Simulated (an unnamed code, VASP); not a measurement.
# Cross-check of InSi26C27 (Moissanite 3C) between VASP and the unnamed code

One calculation is typed for both programs; each brings its own data sets and cutoff. How far apart do they land? The cell is taken from a series of runs on this material, whose earlier steps may have relaxed or scaled it; both programs get it as it stands.

Method: plane waves, with VASP 6.6.1 beside it; single point at PBEsol, in the unnamed code.

## Step 1: The starting structure

The cell holds 54 atoms: 1 In, 26 Si and 27 C. Cell: a = 9.245 Å, b = 9.245 Å, c = 9.245 Å, α = 60.0°, β = 60.0°, γ = 60.0°. It derives from SiC (Moissanite 3C). Nearest the centre at fractional (0.000, 0.000, 0.000): In1 at 0.01 Å, C48 at 2.13 Å, C52 at 2.13 Å, C54 at 2.13 Å, C36 at 2.14 Å, Si22 at 3.10 Å, Si20 at 3.10 Å, Si2 at 3.10 Å.

## Step 2: VASP: single point, PBEsol

A single point gives forces, pressure and levels at one fixed geometry, so differences don't come from the geometry; what else differs is listed under the comparison.

Lines of VASP's logs that name or quote its potential files are left out.

File INCAR:

```
SYSTEM = InSi26C27
PREC = Accurate
ENCUT = 670
EDIFF = 1E-05
NELM = 100
ISMEAR = 0
SIGMA = 0.05
LREAL = Auto
ALGO = Fast
GGA = PS
NBANDS = 152
ISPIN = 2
MAGMOM = -0 -0 -0 -0 0 -0 -0 -0 0 -0 0 -0 0 0 0 -0 0 0 -0 -0 0 -0 0 0 0 0 0 0 -0 -0 -0 -0 -0 -0 -0 -0 -0 -0 -0 -0 -0 -0 -0 -0 -0 -0 -0 -0 -0 -0 -0 -0 -0 -0
LORBIT = 11
LWAVE = .FALSE.
LCHARG = .FALSE.
NCORE = 8
ISIF = 2
```

File POSCAR:

```
InSi26C27
1.0
    0.0000000000      6.5370000000      6.5370000000
    6.5370000000      0.0000000000      6.5370000000
    6.5370000000      6.5370000000      0.0000000000
In Si C
1 26 27
Direct
    0.0008658600      0.9994506900      0.9995907100
    0.9996289300      0.9996385000      0.3361891800
    0.9998747400      0.9993791200      0.6641392400
    0.0000824700      0.3360473600      0.9995145500
    0.0001512700      0.3331286100      0.3332004100
    0.9998060700      0.3363594800      0.6641062700
    0.0001415400      0.6639461200      0.9995492400
    0.9996387400      0.6643535800      0.3362810900
    0.0002045100      0.6665546100      0.6665823700
    0.3369850800      0.9994771200      0.9992365300
    0.3333891800      0.0000178500      0.3330663400
    0.3365370900      0.9997645000      0.6638231500
    0.3338275900      0.3329212600      0.9998711000
    0.3332833300      0.3334531500      0.3329552000
    0.3333781300      0.3332990800      0.6664466600
    0.3367841300      0.6641089800      0.9994429200
    0.3333269700      0.6669298300      0.3329660700
    0.3336198400      0.6665563100      0.6666381900
    0.6648050600      0.9992357000      0.9994891400
    0.6643627600      0.9997384600      0.3359768700
    0.6667805700      0.9999611500      0.6663265000
    0.6647765900      0.3361819600      0.9993364000
    0.6666974800      0.3333018700      0.3329665200
    0.6670790900      0.3329469300      0.6666224000
    0.6672102500      0.6663731700      0.9997889100
    0.6669397700      0.6665384200      0.3332389800
    0.6668421900      0.6666981100      0.6665657200
    0.2500884000      0.2498935300      0.2497724300
    0.2499600700      0.2500002500      0.5831303100
    0.2503402500      0.2496591600      0.9164639500
    0.2498800800      0.5836346400      0.2496478700
    0.2502574000      0.5833861800      0.5830721400
    0.2503872400      0.5830804100      0.9166674000
    0.2499307500      0.9169331700      0.2494446700
    0.2501050000      0.9166068400      0.5832078700
    0.2831900800      0.9056669900      0.9053045800
    0.5834619900      0.2499659800      0.2494781400
    0.5834411000      0.2500114300      0.5830567400
    0.5840221500      0.2494438300      0.9166427900
    0.5834181200      0.5833431800      0.2498535700
    0.5836892900      0.5830390100      0.5833322400
    0.5838054600      0.5832428500      0.9164465700
    0.5835598000      0.9165675000      0.2497602100
    0.5835421000      0.9166399000      0.5830001100
    0.5840122700      0.9162864200      0.9162068900
    0.9167276500      0.2498395800      0.2497570800
    0.9170844000      0.2496195800      0.5833444300
    0.9063596100      0.2819963600      0.9057510400
    0.9169730600      0.5832728400      0.2497882100
    0.9167017300      0.5834332100      0.5833127300
    0.9171241500      0.5830376000      0.9164758700
    0.9059435200      0.9058601500      0.2820311900
    0.9166997300      0.9164908200      0.5831989900
    0.9063865900      0.9055167400      0.9056826900
```

File KPOINTS:

```
Automatic mesh
0
Gamma
2 2 2
0 0 0
```

Potentials, in the order of the species: In_d_GW, Si_GW and C_GW (PBE family, release 64).

On the command line:

```
> mpirun -np 8 vasp_std
```

Numbers of over 12 decimals in the logs are rounded to 6 here.

The log of the run:

```text
[banner, memory and clock lines left out]
running    8 mpi-ranks, on    1 nodes
[...]
|                                                                             |
|           W    W    AA    RRRRR   N    N  II  N    N   GGGG   !!!           |
|           W    W   A  A   R    R  NN   N  II  NN   N  G    G  !!!           |
|           W    W  A    A  R    R  N N  N  II  N N  N  G       !!!           |
|           W WW W  AAAAAA  RRRRR   N  N N  II  N  N N  G  GGG   !            |
|           WW  WW  A    A  R   R   N   NN  II  N   NN  G    G                |
|           W    W  A    A  R    R  N    N  II  N    N   GGGG   !!!           |
|                                                                             |
|     For optimal performance we recommend to set                             |
|       NCORE = 2 up to number-of-cores-per-socket                            |
|     NCORE specifies how many cores store one orbital (NPAR=cpu/NCORE).      |
|     This setting can greatly improve the performance of VASP for DFT.       |
[...]
|                                                                             |
|     You enforced a specific xc type in the INCAR file but a different       |
|     [... a line on the potential file left out ...]
|     I HOPE YOU KNOW WHAT YOU ARE DOING!                                     |
|                                                                             |

 LDA part: xc-table for (Slater+PW92), standard interpolation
 POSCAR, INCAR and KPOINTS ok, starting setup
[...]
entering main loop
       N       E                     dE             d eps       ncg     rms          rms(c)
DAV:   1     0.161734456549E+04    0.16173E+04   -0.11300E+05  8584   0.289E+03
DAV:   2    -0.110491487637E+03   -0.17278E+04   -0.15912E+04  9680   0.798E+02
DAV:   3    -0.433322579431E+03   -0.32283E+03   -0.30481E+03  9728   0.253E+02
DAV:   4    -0.468688451240E+03   -0.35366E+02   -0.34485E+02  9728   0.821E+01
[...]
RMM:  37    -0.422416646051E+03   -0.10724E-04   -0.52898E-04  5798   0.196E-01    0.295E-02
RMM:  38    -0.422416654104E+03   -0.80538E-05   -0.23869E-04  5595   0.154E-01    0.300E-02
RMM:  39    -0.422416657718E+03   -0.36139E-05   -0.76503E-05  5462   0.141E-01
   1 F= -.42241666E+03 E0= -.42240933E+03  d E =-.146500E-01  mag=    -0.0106
```

Parts of OUTCAR (step 2):

```text
  FREE ENERGIE OF THE ION-ELECTRON SYSTEM (eV)
  ---------------------------------------------------
  free  energy   TOTEN  =      -422.4166577184 eV

  energy  without entropy=     -422.4020077005  energy(sigma->0) =     -422.40933271

 magnetization (x)
# of ion       s       p       d       f       tot
--------------------------------------------------
    1        0.000  -0.001  -0.000  -0.000  -0.001
    2        0.000   0.000  -0.000   0.000  -0.000
    3        0.000  -0.000  -0.000   0.000  -0.000
    4        0.000  -0.000  -0.000   0.000  -0.000
    5        0.000   0.000  -0.000   0.000   0.000
    6        0.000  -0.000  -0.000   0.000  -0.000
    7        0.000  -0.000  -0.000   0.000  -0.000
    8        0.000  -0.000  -0.000   0.000  -0.000
    9        0.000   0.000  -0.000   0.000   0.000
   10        0.000  -0.000  -0.000   0.000  -0.000
   11        0.000   0.000  -0.000   0.000   0.000
   12        0.000  -0.000  -0.000   0.000  -0.000
   13        0.000   0.000  -0.000   0.000   0.000
[...]
--------------------------------------------------
tot         -0.000  -0.006  -0.001  -0.000  -0.007
```

This run allows spin, but its moments start at zero, where symmetry between the spins tends to hold them. Its electron count is odd, so without a moment it is a metal by construction. The PAW data sets were made with PBE, which is usual practice but a small mismatch for other functionals.

(Part 1 of 2 ends here.)

[Lines on the potential files, build, host, timing and source positions are cut from VASP's logs without a mark.]

[Logs are printed without paths, hosts, clocks, repeated set-up lines and the standing remarks that a program may print on its own settings, such as how far it seeks lower states.]

[Hosts, paths, dates, database ids (printed as entryN), source tags and the programs' standing remarks are cut or masked in the printed files.]
